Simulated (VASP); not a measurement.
# Sr2CuO3 with PBEsol: from relaxation to properties

What structure and properties does PBEsol give Sr2CuO3, and how near are they to the measured ones? The steps: full relaxation (PBEsol), single point with fields (PBEsol), bands along the symmetry lines (PBEsol), density of states (PBEsol) and vibrations at Γ (PBEsol). Left out of this account: 7 further runs (self-consistent run: a volume scan without its fit; self-consistent run: a spoilt try). The start is a cell from a database of measured crystal structures.

Main program and level: VASP 6.6.1; PBEsol, no spin polarisation; plane waves and PAW (Sr_sv, Cu, O).

Experimental background.

“Finite-size effects in the quasi-one-dimensional quantum magnets Sr2CuO3, Sr2Cu0.99M0.01O3 (M = Ni, Zn), and SrCuO2” (2015, arxiv:1501.02334) reports for Sr2CuO3, orthorhombic, linear Cu-O chains, by powder X-ray diffraction (ground floating-zone crystal): lattice constant a (a axis, Immm) 12.709 Å; lattice constant b (b axis (chain direction), Immm) 3.914 Å; lattice constant c (c axis, Immm) 3.499 Å.

Most raw output is cut from this account.

## 1. Starting point

Before any relaxation, the start is as follows. The structure is orthorhombic, space group Immm (No. 71). Conventional cell: a = 3.485 Å, b = 3.912 Å, c = 12.688 Å, α = 90.00°, β = 90.00°, γ = 90.00°. Sr has 7 O at 2.52 to 2.62 Å nearest. Cu has 4 O at 1.95 to 1.96 Å nearest. O has 1 Cu at 1.95 Å and 5 Sr at 2.52 to 2.62 Å nearest. O has 2 Cu at 1.96 Å and 4 Sr at 2.56 Å nearest. Farther neighbours and most contacts between anions are not listed.

## 2. Full relaxation (PBEsol)

The start need not lie at this functional's minimum. ISIF = 3 frees volume, shape and positions, and EDIFFG sets the threshold on forces and stress at which the search stops. PBEsol restores the gradient expansion of exchange and is tuned for the cells of solids.

INCAR

```
SYSTEM = Sr2CuO3
PREC = Accurate
ENCUT = 520
EDIFF = 1E-06
NELM = 100
ISMEAR = 0
SIGMA = 0.05
LREAL = .FALSE.
ALGO = Normal
GGA = PS
NBANDS = 30
LORBIT = 11
LWAVE = .FALSE.
LCHARG = .FALSE.
KPAR = 4
IBRION = 2
NSW = 60
ISIF = 3
EDIFFG = -0.01
```

POSCAR

```
Sr2CuO3
1.0
   -1.7425000000      1.9560000000      6.3440000000
    1.7425000000     -1.9560000000      6.3440000000
    1.7425000000      1.9560000000     -6.3440000000
Sr Cu O
2 1 3
Direct
    0.1476000000      0.6476000000      0.5000000000
    0.8524000000      0.3524000000      0.5000000000
    0.5000000000      0.0000000000      0.5000000000
    0.3460000000      0.8460000000      0.5000000000
    0.6540000000      0.1540000000      0.5000000000
    0.0000000000      0.0000000000      0.0000000000
```

KPOINTS

```
Automatic mesh
0
Gamma
9 9 9
0 0 0
```

Potentials, in the order of the species: Sr_sv, Cu and O (PBE family, release 64).

Started as:

```bash
mpirun -np 4 vasp_std
```

Elapsed: 30 min, on 4 MPI ranks of AMD EPYC 7R43, shared host; peak memory 2.5 GiB; 2 h of CPU time.

This run has no spin polarisation, although Cu can carry a moment. Its electron count is odd, so without a moment it is a metal by construction. LASPH is off, so gradient terms of the non-spherical density inside the spheres are left out; for open d or f shells this can shift gaps and moments. The PAW data sets were made with PBE, which is usual practice but a small mismatch for other functionals. Oxides and halides of Cu are often magnetic insulators, and a metal at this level, without U or exact exchange, may be an artefact. The run keeps the 8 symmetry operations of its start, so it cannot find a distortion of lower symmetry.

Step by step:

```tsv
step	energy less that of the first step (eV)	largest force (eV/Å)	pressure (GPa)	volume (Å³)
1	0.0000	0.1509	-1.33	86.49
2	-0.0075	0.1047	0.91	85.00
3	-0.0083	0.0818	0.36	85.35
4	-0.0103	0.0301	0.16	85.55
5	-0.0105	0.0336	-0.03	85.70
6	-0.0106	0.0206	0.03	85.65
7	-0.0106	0.0184	0.02	85.65
8	-0.0106	0.0060	-0.01	85.67
```

```tsv
conventional cell, symmetrised	before	after	change
a (Å)	3.485	3.493	+0.2 %
b (Å)	3.912	3.916	+0.1 %
c (Å)	12.688	12.527	-1.3 %
volume (Å³/atom)	14.41	14.28	-0.9 %
```

The atoms that moved most (Å, as changes of fractional coordinates times the final cell):

```tsv
atom	dx	dy	dz	length
Sr2	0.000	0.000	0.010	0.010
Sr1	0.000	0.000	-0.010	0.010
O5	0.000	0.000	0.007	0.007
O4	0.000	0.000	-0.007	0.007
```

Final coordinates:

```
Sr Cu O
1.0
    -1.74633    1.95811    6.26359
     1.74633   -1.95811    6.26359
     1.74633    1.95811   -6.26359
Sr Cu O
2 1 3
Direct
  0.14679 0.64679 0.50000
  0.85321 0.35321 0.50000
  0.50000 0.00000 0.50000
  0.34547 0.84547 0.50000
  0.65453 0.15453 0.50000
  0.00000 0.00000 0.00000
```

Numbers from this step:

- electrons: 49
- bands: 30
- irreducible k-points: 125
- symmetry operations: 8
- free energy (TOTEN): -36.51 eV
- energy at zero smearing: -36.50 eV
- Fermi energy: 3.732 eV
- pressure: -0.01464 GPa
- metallic: yes
- SCF cycles over all ionic steps: 80

It ends with a largest force of 0.006 eV/Å and a pressure of -0.01 GPa. The volume lies -0.9 % from that of the database's start, which holds the thermal and zero-point expansion of its experiment.

## 3. Single point with fields (PBEsol)

A single point on the relaxed cell gives a clean self-consistent state, with density, ELF and potential written out.

Edit INCAR of step 2 so:

```diff
@@ -13,7 +13,5 @@
 LWAVE = .FALSE.
-LCHARG = .FALSE.
-KPAR = 4
-IBRION = 2
-NSW = 60
-ISIF = 3
-EDIFFG = -0.01
+LCHARG = .TRUE.
+ISIF = 2
+LELF = .TRUE.
+LVHAR = .TRUE.
```

POSCAR

```
Sr2CuO3
1.0
   -1.7463273661      1.9581086673      6.2635920265
    1.7463273661     -1.9581086673      6.2635920265
    1.7463273661      1.9581086673     -6.2635920265
Sr Cu O
2 1 3
Direct
    0.1467921072      0.6467921072      0.5000000000
    0.8532078928      0.3532078928      0.5000000000
    0.5000000000      0.0000000000      0.5000000000
    0.3454725049      0.8454725049      0.5000000000
    0.6545274951      0.1545274951      0.5000000000
    0.0000000000      0.0000000000      0.0000000000
```

KPOINTS is that of step 2.

Started as:

```bash
mpirun -np 4 vasp_std
```

Elapsed: 14 min, on 4 MPI ranks; peak memory 1.2 GiB; 56 min of CPU time.

Numbers from this step:

- SCF cycles: 28
- bands: 32
- free energy (TOTEN): -36.50 eV
- pressure: -0.01744 GPa

Valence electrons inside each PAW sphere by angular momentum. Sphere charges, by row:

```tsv
atom	s (e)	p (e)	d (e)	tot (e)
Sr1	2.011	5.779	0.265	8.055
Sr2	2.011	5.779	0.265	8.055
Cu3	0.425	0.438	9.116	9.978
O4	1.55	3.4	0	4.95
O5	1.55	3.4	0	4.95
O6	1.56	3.414	0	4.974
```

Electrostatic potential energy in the ac plane of the conventional cell at fractional y = 0.500, with atoms of Sr and Cu and O within 0.2 Å of it. With pseudopotentials it is smooth inside the atoms' cores, unlike the true potential.

Values in eV, 24 rows by 14 columns, each cell a mean:
```
-45 -41 -29 -13  -1   1   2   2   2   1  -4 -19 -34 -43
-15 -12  -5   0   2   2   2   2   2   2   1  -1  -8 -13
-27 -19  -4   2   3   3   3   3   3   3   3   1  -9 -23
-48 -49 -22   0   3   3   3   3   3   3   3  -4 -36 -50
-30 -22  -5   2   3   3   3   3   3   3   3   1 -11 -26
 -1   0   1   2   2   2   2   2   2   2   2   2   1   0
-10  -9  -7  -4  -1   0   1   1   1   0  -2  -5  -8  -9
-22 -20 -16 -11  -7  -2   0   0  -1  -4  -8 -13 -18 -21
-28 -25 -19 -13  -8  -3   0   1  -1  -5 -10 -15 -21 -26
-18 -16 -13  -8  -4   0   2   2   1  -1  -5 -10 -14 -17
 -6  -5  -3  -1   1  -2  -8 -10  -5   0   0  -1  -4  -6
  1   1   2   2  -3 -32 -48 -48 -46 -20  -1   2   2   1
  0   0   1   2  -1 -22 -39 -43 -36 -11   0   2   1   0
-10  -9  -6  -3   0   1   1   0   1   1  -1  -4  -7  -9
-22 -20 -15 -11  -6  -1   1   2   1  -2  -7 -12 -17 -21
-28 -25 -19 -13  -8  -3   0   0  -1  -5 -10 -15 -21 -26
-18 -17 -13  -9  -5  -1   0   1   0  -3  -7 -11 -15 -17
 -6  -5  -4  -2   0   1   2   2   1   1  -1  -2  -4  -6
 -3  -1   2   3   3   3   2   2   3   3   3   2   1  -2
-42 -36 -12   1   3   3   3   3   3   3   3  -1 -23 -40
-48 -45 -18   0   3   3   3   3   3   3   3  -3 -31 -48
-13  -8   0   2   3   3   3   3   3   3   3   2  -3 -10
-26 -22 -12  -3   1   2   2   2   2   2   0  -6 -16 -24
-49 -45 -33 -17  -2   1   2   2   2   0  -6 -23 -39 -47
```
Columns run along a (3.5 Å; values clipped at the 3rd and 97th percentile), rows up along c (12.5 Å), edges of the conventional cell, whose origin can differ from the input's. Atoms in or near the plane, at fractional coordinates: Sr at (0.00, 0.65), Sr at (0.00, 0.35), Cu at (0.00, 0.00), O at (0.00, 0.85), O at (0.00, 0.15), O at (0.50, 0.50).

ELF in the ac plane of the conventional cell at fractional y = 0.500, with atoms of Sr and Cu and O within 0.2 Å of it. It is the smooth field of the valence electrons, not physical close to the nuclei.

Values, 24 rows by 14 columns, each cell a mean:
```
0.02 0.04 0.12 0.20 0.20 0.18 0.13 0.10 0.14 0.19 0.21 0.18 0.09 0.03
0.28 0.27 0.24 0.21 0.18 0.13 0.08 0.06 0.09 0.16 0.20 0.23 0.26 0.28
0.69 0.71 0.68 0.57 0.39 0.18 0.07 0.04 0.09 0.26 0.46 0.62 0.70 0.70
0.48 0.68 0.82 0.77 0.58 0.26 0.08 0.04 0.12 0.39 0.66 0.81 0.79 0.62
0.71 0.75 0.76 0.67 0.49 0.22 0.07 0.04 0.10 0.32 0.56 0.72 0.77 0.74
0.36 0.35 0.30 0.24 0.16 0.08 0.04 0.03 0.04 0.10 0.18 0.26 0.32 0.36
0.54 0.51 0.44 0.30 0.13 0.04 0.02 0.02 0.02 0.06 0.19 0.36 0.48 0.53
0.70 0.76 0.81 0.75 0.47 0.11 0.03 0.02 0.04 0.23 0.60 0.79 0.79 0.73
0.56 0.68 0.79 0.78 0.52 0.13 0.04 0.03 0.05 0.25 0.65 0.81 0.76 0.64
0.78 0.77 0.69 0.48 0.22 0.17 0.26 0.30 0.22 0.14 0.29 0.58 0.74 0.78
0.41 0.33 0.22 0.24 0.44 0.67 0.76 0.79 0.75 0.60 0.35 0.19 0.25 0.36
0.04 0.08 0.27 0.58 0.80 0.81 0.67 0.57 0.73 0.83 0.74 0.48 0.17 0.06
0.08 0.09 0.20 0.48 0.74 0.82 0.76 0.71 0.78 0.81 0.66 0.37 0.14 0.09
0.61 0.53 0.35 0.21 0.27 0.50 0.65 0.69 0.61 0.41 0.24 0.26 0.43 0.56
0.73 0.77 0.77 0.63 0.30 0.10 0.13 0.15 0.11 0.15 0.43 0.70 0.78 0.75
0.56 0.67 0.80 0.80 0.56 0.14 0.03 0.02 0.05 0.28 0.68 0.82 0.76 0.63
0.75 0.76 0.76 0.65 0.37 0.09 0.02 0.02 0.03 0.16 0.48 0.71 0.77 0.76
0.36 0.34 0.27 0.18 0.08 0.03 0.02 0.02 0.02 0.04 0.11 0.21 0.30 0.35
0.53 0.52 0.47 0.38 0.26 0.11 0.05 0.03 0.06 0.17 0.31 0.42 0.49 0.52
0.65 0.75 0.81 0.74 0.55 0.25 0.07 0.04 0.11 0.37 0.63 0.78 0.80 0.71
0.53 0.70 0.81 0.74 0.55 0.25 0.08 0.04 0.11 0.36 0.63 0.79 0.79 0.64
0.63 0.60 0.54 0.44 0.31 0.15 0.07 0.05 0.09 0.20 0.35 0.48 0.57 0.61
0.15 0.16 0.18 0.19 0.18 0.14 0.09 0.08 0.11 0.16 0.18 0.18 0.17 0.15
0.01 0.02 0.10 0.20 0.22 0.19 0.13 0.11 0.15 0.21 0.22 0.17 0.06 0.01
```
Columns run along a (3.5 Å), rows up along c (12.5 Å), edges of the conventional cell, whose origin can differ from the input's. Atoms in or near the plane, at fractional coordinates: Sr at (0.00, 0.65), Sr at (0.00, 0.35), Cu at (0.00, 0.00), O at (0.00, 0.85), O at (0.00, 0.15), O at (0.50, 0.50).

Valence density in the ac plane of the conventional cell at fractional y = 0.500, with atoms of Sr and Cu and O within 0.2 Å of it. It is the smooth field of the valence electrons, not physical close to the nuclei.

Values in e/Å³, 24 rows by 14 columns, each cell a mean:
```
 9  7  2  1  0  0  0  0  0  0  0  1  4  8
 1  1  0  0  0  0  0  0  0  0  0  0  1  1
 3  2  1  0  0  0  0  0  0  0  0  1  1  2
 7  5  2  1  0  0  0  0  0  0  0  1  3  6
 3  2  1  0  0  0  0  0  0  0  0  1  2  3
 0  0  0  0  0  0  0  0  0  0  0  0  0  0
 1  1  0  0  0  0  0  0  0  0  0  0  1  1
 3  2  2  1  0  0  0  0  0  0  0  1  2  3
 3  3  2  1  0  0  0  0  0  0  1  2  3  3
 2  2  1  1  0  0  0  0  0  0  0  1  1  2
 0  0  0  0  0  1  1  2  1  1  0  0  0  0
 0  0  0  0  1  3  6  7  5  2  1  0  0  0
 0  0  0  0  1  2  4  5  4  2  1  0  0  0
 1  1  0  0  0  0  1  1  1  0  0  0  1  1
 3  2  2  1  0  0  0  0  0  0  0  1  2  3
 3  3  2  1  0  0  0  0  0  0  1  2  3  3
 2  2  1  1  0  0  0  0  0  0  0  1  2  2
 0  0  0  0  0  0  0  0  0  0  0  0  0  0
 1  1  0  0  0  0  0  0  0  0  0  0  0  1
 5  4  2  1  0  0  0  0  0  0  0  1  2  4
 6  5  2  1  0  0  0  0  0  0  0  1  3  5
 1  1  1  0  0  0  0  0  0  0  0  0  1  1
 2  1  1  0  0  0  0  0  0  0  0  0  1  2
13  9  3  1  0  0  0  0  0  0  0  1  6 11
```
Columns run along a (3.5 Å), rows up along c (12.5 Å), edges of the conventional cell, whose origin can differ from the input's. Atoms in or near the plane, at fractional coordinates: Sr at (0.00, 0.65), Sr at (0.00, 0.35), Cu at (0.00, 0.00), O at (0.00, 0.85), O at (0.00, 0.15), O at (0.50, 0.50).

In this run the pressure is -0.02 GPa, small enough to go on.

## 4. Bands along the symmetry lines (PBEsol)

The mesh alone shows little of the dispersion and can miss band extrema, so KPOINTS_OPT adds a path through the symmetry points after the self-consistent cycle.

INCAR

```
SYSTEM = Sr2CuO3
PREC = Accurate
ENCUT = 520
EDIFF = 1E-06
NELM = 100
ISMEAR = 0
SIGMA = 0.05
LREAL = .FALSE.
ALGO = Normal
GGA = PS
NBANDS = 40
LORBIT = 11
LWAVE = .FALSE.
LCHARG = .FALSE.
KPAR = 4
```

POSCAR is that of step 3.

KPOINTS is that of step 3.

KPOINTS_OPT

```
Line mode
16
Line-mode
Reciprocal
  0.00000000   0.00000000   0.00000000 GAMMA
 -0.26943320   0.26943320   0.26943320 X

 -0.26943320   0.26943320   0.26943320 X
 -0.49500077   0.49500077   0.04386563 L

 -0.49500077   0.49500077   0.04386563 L
 -0.50000000   0.50000000   0.00000000 T

 -0.50000000   0.50000000   0.00000000 T
 -0.75000000   0.25000000   0.25000000 W

 -0.75000000   0.25000000   0.25000000 W
 -0.50000000   0.00000000   0.50000000 R

 -0.50000000   0.00000000   0.50000000 R
 -0.73056680  -0.26943320   0.73056680 X1

 -0.73056680  -0.26943320   0.73056680 X1
 -0.50000000  -0.50000000   0.50000000 Z

 -0.50000000  -0.50000000   0.50000000 Z
  0.00000000   0.00000000   0.00000000 GAMMA

  0.00000000   0.00000000   0.00000000 GAMMA
 -0.27443243   0.27443243  -0.27443243 Y

 -0.27443243   0.27443243  -0.27443243 Y
 -0.50000000   0.00000000   0.00000000 S

 -0.50000000   0.00000000   0.00000000 S
 -0.75000000   0.25000000   0.25000000 W

 -0.50499923   0.50499923  -0.04386563 L1
 -0.27443243   0.27443243  -0.27443243 Y

 -0.72556757  -0.27443243   0.27443243 Y1
 -0.50000000  -0.50000000   0.50000000 Z
```

Started as:

```bash
mpirun -np 4 vasp_std
```

Wall time 16 min (4 MPI ranks); peak memory 2.9 GiB; 64 min of CPU time.

Numbers from this step:

| Item | Value |
| --- | --- |
| SCF cycles | 18 |
| bands | 40 |
| Fermi energy | 3.731 eV |
| pressure | 0.008287 GPa |

The electronic bands at the labelled points (eV, zero at the Fermi level; # counts the bands kept):

```tsv
point	#10	#11	#12	#13	#14	#15	#16	#17
Γ	-1.79	-1.60	-1.44	-1.43	-1.24	1.69	3.18	3.86
0.47 of the way	-1.97	-1.88	-1.68	-1.67	-1.29	2.65	4.30	5.28
X	-2.28	-1.91	-1.91	-1.78	-1.05	3.45	5.27	5.64
0.53 of the way	-2.03	-2.01	-1.68	-1.43	0.12	2.23	4.97	5.00
L	-1.96	-1.47	-1.34	-1.21	0.89	1.24	4.50	5.03
0.53 of the way	-1.96	-1.45	-1.34	-1.20	0.92	1.16	4.47	5.04
T	-1.96	-1.44	-1.34	-1.19	0.93	1.14	4.47	5.04
0.53 of the way	-1.84	-1.42	-1.40	-1.20	0.91	1.18	4.18	5.41
W	-1.74	-1.48	-1.40	-1.20	0.90	1.22	4.03	5.66
0.53 of the way	-2.14	-1.82	-1.79	-1.44	0.06	2.29	4.70	5.24
R	-2.28	-1.94	-1.81	-1.80	-1.07	3.45	5.41	5.54
0.53 of the way	-2.28	-1.93	-1.86	-1.79	-1.06	3.45	5.33	5.60
X1	-2.28	-1.91	-1.91	-1.78	-1.05	3.45	5.27	5.64
0.47 of the way	-2.30	-2.13	-1.60	-1.53	-1.23	3.18	4.62	5.03
Z	-1.96	-1.87	-1.43	-1.21	-1.09	2.32	3.91	3.94
0.53 of the way	-1.89	-1.76	-1.41	-1.30	-1.16	2.14	3.01	4.37
Γ	-1.79	-1.60	-1.44	-1.43	-1.24	1.69	3.18	3.86
0.47 of the way	-1.77	-1.68	-1.57	-1.41	0.02	2.68	4.07	4.78
Y	-1.90	-1.49	-1.31	-1.31	0.79	4.44	4.64	5.36
0.53 of the way	-1.93	-1.51	-1.29	-1.28	0.82	4.45	4.75	5.26
S	-1.94	-1.52	-1.28	-1.27	0.83	4.46	4.77	5.23
0.47 of the way	-1.76	-1.52	-1.35	-1.33	0.86	2.92	4.73	5.30
W	-1.74	-1.48	-1.40	-1.20	0.90	1.22	4.03	5.66
jump to L1	-1.96	-1.47	-1.34	-1.21	0.89	1.24	4.50	5.03
0.47 of the way	-1.88	-1.42	-1.39	-1.31	0.85	2.79	4.82	5.13
Y	-1.90	-1.49	-1.31	-1.31	0.79	4.44	4.64	5.36
```

Of the projections kept (Sr, Cu, O), the largest for each band there; the rest of the weight can lie on other orbitals:

```tsv
point	#10	#11	#12	#13	#14	#15	#16	#17
Γ	O 0.99	O 0.97	O 0.58	Cu 0.81	O 0.61	Cu 0.50	Sr 0.84	Sr 0.86
X	O 0.89	O 0.64	O 0.49	Cu 0.61	Cu 0.73	O 0.51	Sr 0.69	Sr 0.61
L	O 0.70	Cu 0.64	O 0.62	Cu 0.58	Cu 0.52	Sr 0.41	Sr 0.71	Sr 0.64
T	O 0.70	Cu 0.65	O 0.64	Cu 0.58	Cu 0.52	Sr 0.47	Sr 0.70	Sr 0.65
W	O 0.90	O 0.55	Cu 0.61	Cu 0.61	Cu 0.52	Sr 0.41	Sr 0.77	Sr 0.55
R	O 0.90	Cu 0.73	O 0.91	Cu 0.61	Cu 0.74	O 0.53	Sr 0.66	Sr 0.66
```

There is no gap at this level.

Of the bands kept, 1 crosses the Fermi level on this path.

## 5. Density of states (PBEsol)

Here the states are counted by energy and projected on the atoms. The mesh is finer than in the run before.

Edit INCAR of step 4 so:

```diff
@@ -5,3 +5,3 @@
 NELM = 100
-ISMEAR = 0
+ISMEAR = -5
 SIGMA = 0.05
@@ -15 +15,2 @@
 KPAR = 4
+NEDOS = 2001
```

POSCAR is that of step 4.

KPOINTS

```
Automatic mesh
0
Gamma
13 13 13
0 0 0
```

Started as:

```bash
mpirun -np 4 vasp_std
```

The job ended after 23 min (4 MPI ranks; peak memory 4.4 GiB; 1.6 h of CPU time).

With tetrahedra the forces and stress of a metal are not exact derivatives of the energy.

This step gave:

| Quantity | Value |
| --- | --- |
| SCF cycles | 17 |
| irreducible k-points | 343 |
| free energy (TOTEN) | -36.51 eV |
| Fermi energy | 3.846 eV |
| pressure | 0.03192 GPa |
| DOS at the Fermi level | 0.7446 states/eV/cell |

The density of states has structure finer than the step of the table below, so its rows give means over 0.5 eV, whole bins alone (the curve runs from -12.0 to 6.70 eV). Peaks (eV: height): total -4.93: 15.0, -3.75: 16.1, -1.96: 13.3, -1.44: 12.4; O p -4.93: 5.42, -3.75: 4.09, -1.96: 5.99, -1.44: 5.19; Cu d -4.93: 5.45, -3.75: 8.27, -3.33: 4.42, -1.44: 4.76; Sr d 4.41: 1.04, 5.12: 1.24, 6.35: 1.75, 6.62: 1.88; Cu p -4.75: 0.229, -3.49: 0.389, 2.81: 0.104, 6.35: 0.0594.

States under -12.0 eV and over 6.7 eV are left out. Table of density of states by energy, zero at the Fermi level; means over each step; 7 of 8 lines; values in states/eV/cell:

```tsv
energy (eV)	total	O p	Cu d	Sr d	Cu p	Sr p	Cu s
-7.0	0	0	0	0	0	0	0
-6.5	1.93	0.776	0.429	0.0128	0.00959	0.00738	0.259
-6.0	0.854	0.366	0.144	0.00763	0.0278	0.00495	0.0974
-5.5	0.817	0.368	0.105	0.0101	0.0437	0.00604	0.0637
-5.0	5.69	2.12	1.86	0.0760	0.0975	0.0556	0.159
-4.5	4.65	1.67	1.40	0.0858	0.110	0.102	0.0128
-4.0	5.33	1.62	2.15	0.0924	0.0543	0.100	0.0114
-3.5	7.15	2.36	2.60	0.133	0.204	0.126	0.0517
-3.0	5.46	1.84	1.93	0.131	0.0810	0.0871	0.0458
-2.5	5.63	2.36	1.58	0.138	0.0330	0.102	0.0539
-2.0	8.16	3.66	2.34	0.191	0.0322	0.104	0.0235
-1.5	7.55	3.01	2.98	0.117	0.00669	0.107	0.0168
-1.0	0.839	0.211	0.438	0.00851	0.0106	0.00586	0.0350
-0.5	0.614	0.186	0.304	0.00699	0.0142	0.00425	0.0102
0.0	0.709	0.241	0.339	0.00874	0.0149	0.00517	0.00257
0.5	1.53	0.567	0.707	0.0222	0.0112	0.0115	0.00522
1.0	0.270	0.0847	0.0952	0.0130	0.00881	0.00175	0.00111
1.5	0.315	0.0297	0.0116	0.0476	0.0377	0.00163	0.00113
2.0	0.570	0.0634	0.0471	0.0745	0.0447	0.00412	0.0137
2.5	1.07	0.153	0.0979	0.143	0.0629	0.0119	0.0313
3.0	1.47	0.255	0.115	0.181	0.0937	0.0210	0.0387
3.5	0.696	0.0883	0.0465	0.139	0.0206	0.0102	0.0129
4.0	1.32	0.148	0.0479	0.372	0.0122	0.0198	0.0150
4.5	2.71	0.284	0.0438	0.834	0.0184	0.0630	0.0128
5.0	3.79	0.486	0.0344	0.973	0.0331	0.134	0.0360
5.5	2.38	0.197	0.0272	0.888	0.0182	0.0607	0.0237
6.0	2.69	0.157	0.0288	1.13	0.0212	0.0483	0.0425
```

The finer mesh and the other smearing move the Fermi level by +0.12 eV from the 9×9×9 run, one measure of the sampling error in the zero of the bands above. Of the states within 0.3 eV of the Fermi level, the largest shares in the PAW spheres are Cu d 48 % and O p 34 %. The rest lies in smaller channels or between the spheres.

## 6. Vibrations at Γ (PBEsol)

Zone-centre modes test whether the atoms sit at a minimum within this cell. IBRION = 8 takes the force constants from linear response, which needs tightly converged orbitals.

INCAR

```
SYSTEM = Sr2CuO3
PREC = Accurate
ENCUT = 520
EDIFF = 1E-08
NELM = 100
ISMEAR = 1
SIGMA = 0.2
LREAL = .FALSE.
ALGO = Normal
GGA = PS
NBANDS = 30
LORBIT = 11
LWAVE = .FALSE.
LCHARG = .FALSE.
KPAR = 4
IBRION = 8
ISIF = 2
```

POSCAR is that of step 5.

KPOINTS

```
Automatic mesh
0
Gamma
11 11 11
0 0 0
```

Started as:

```bash
mpirun -np 4 vasp_std
```

Wall time 11 min (4 MPI ranks); peak memory 3 GiB.

The run was stopped at its time limit, by a STOPCAR file.

More ranks or a longer limit would be the way on.

## 7. Outcome

- relaxed volume: 14.28 Å³/atom
- relaxed conventional cell a, b, c: 3.493, 3.916, 12.527 Å
- space group after relaxing, within 0.02 Å: Immm (No. 71)
- band gap: none, a metal
- DOS at the Fermi level: 0.745 states/eV/cell

**Reading.** With PBEsol, Sr2CuO3 relaxes to 14.28 Å³/atom in space group Immm (held by the symmetry of the run) and comes out as a metal. Against the listed cell the volume lies -0.9 % (a +0.2 %, b +0.1 %, c -1.3 %). Not obtained: vibrations at Γ (PBEsol), because the run hit its time limit. Bands along the symmetry lines (PBEsol): Of the bands kept, 1 crosses the Fermi level on this path. Spin-orbit coupling is left out; it would split some degenerate bands. A metal found without U or exact exchange in such a compound may be an artefact of the functional and of the small cell. Magnetism was not tested. With an odd electron count and no spin the cell is a metal by construction. No search among competing phases was made, and a listed structure need not be the one stable at ambient conditions. All values are for a static lattice at zero temperature.

Calculation against experiment:

| quantity | measured | PBEsol |
| --- | --- | --- |
| lattice constant a (our axis c, matched by order of length) (Å) | 12.709 | 12.527 (-1.4 %) |
| lattice constant b (Å) | 3.914 | 3.916 (+0.1 %) |
| lattice constant c (our axis a, matched by order of length) (Å) | 3.499 | 3.493 (-0.2 %) |

Measured values from arxiv:1501.02334 (2015).

Verdict: The lattice constant a is off by -1.4 %. The lattice constant b is off by +0.1 %. The lattice constant c is off by -0.2 %. The magnetic state of these runs (no moments) need not be that of the sample, so the match is not graded. Zero-point motion and thermal expansion are not in the computed lattice constants.

[Lines on the potential files, build, host, timing and source positions are cut from VASP's logs without a mark.]

[Logs are printed without paths, hosts, clocks, repeated set-up lines and the standing remarks that a program may print on its own settings, such as how far it seeks lower states.]

[Hosts, paths, dates, database ids (printed as entryN), source tags and the programs' standing remarks are cut or masked in the printed files.]

[A measured line is paired with the nearest computed mode of its activity, which favours agreement.]

[In band tables of VASP the shares of atoms and orbitals are scaled to a sum of 1 inside the atoms' spheres.]
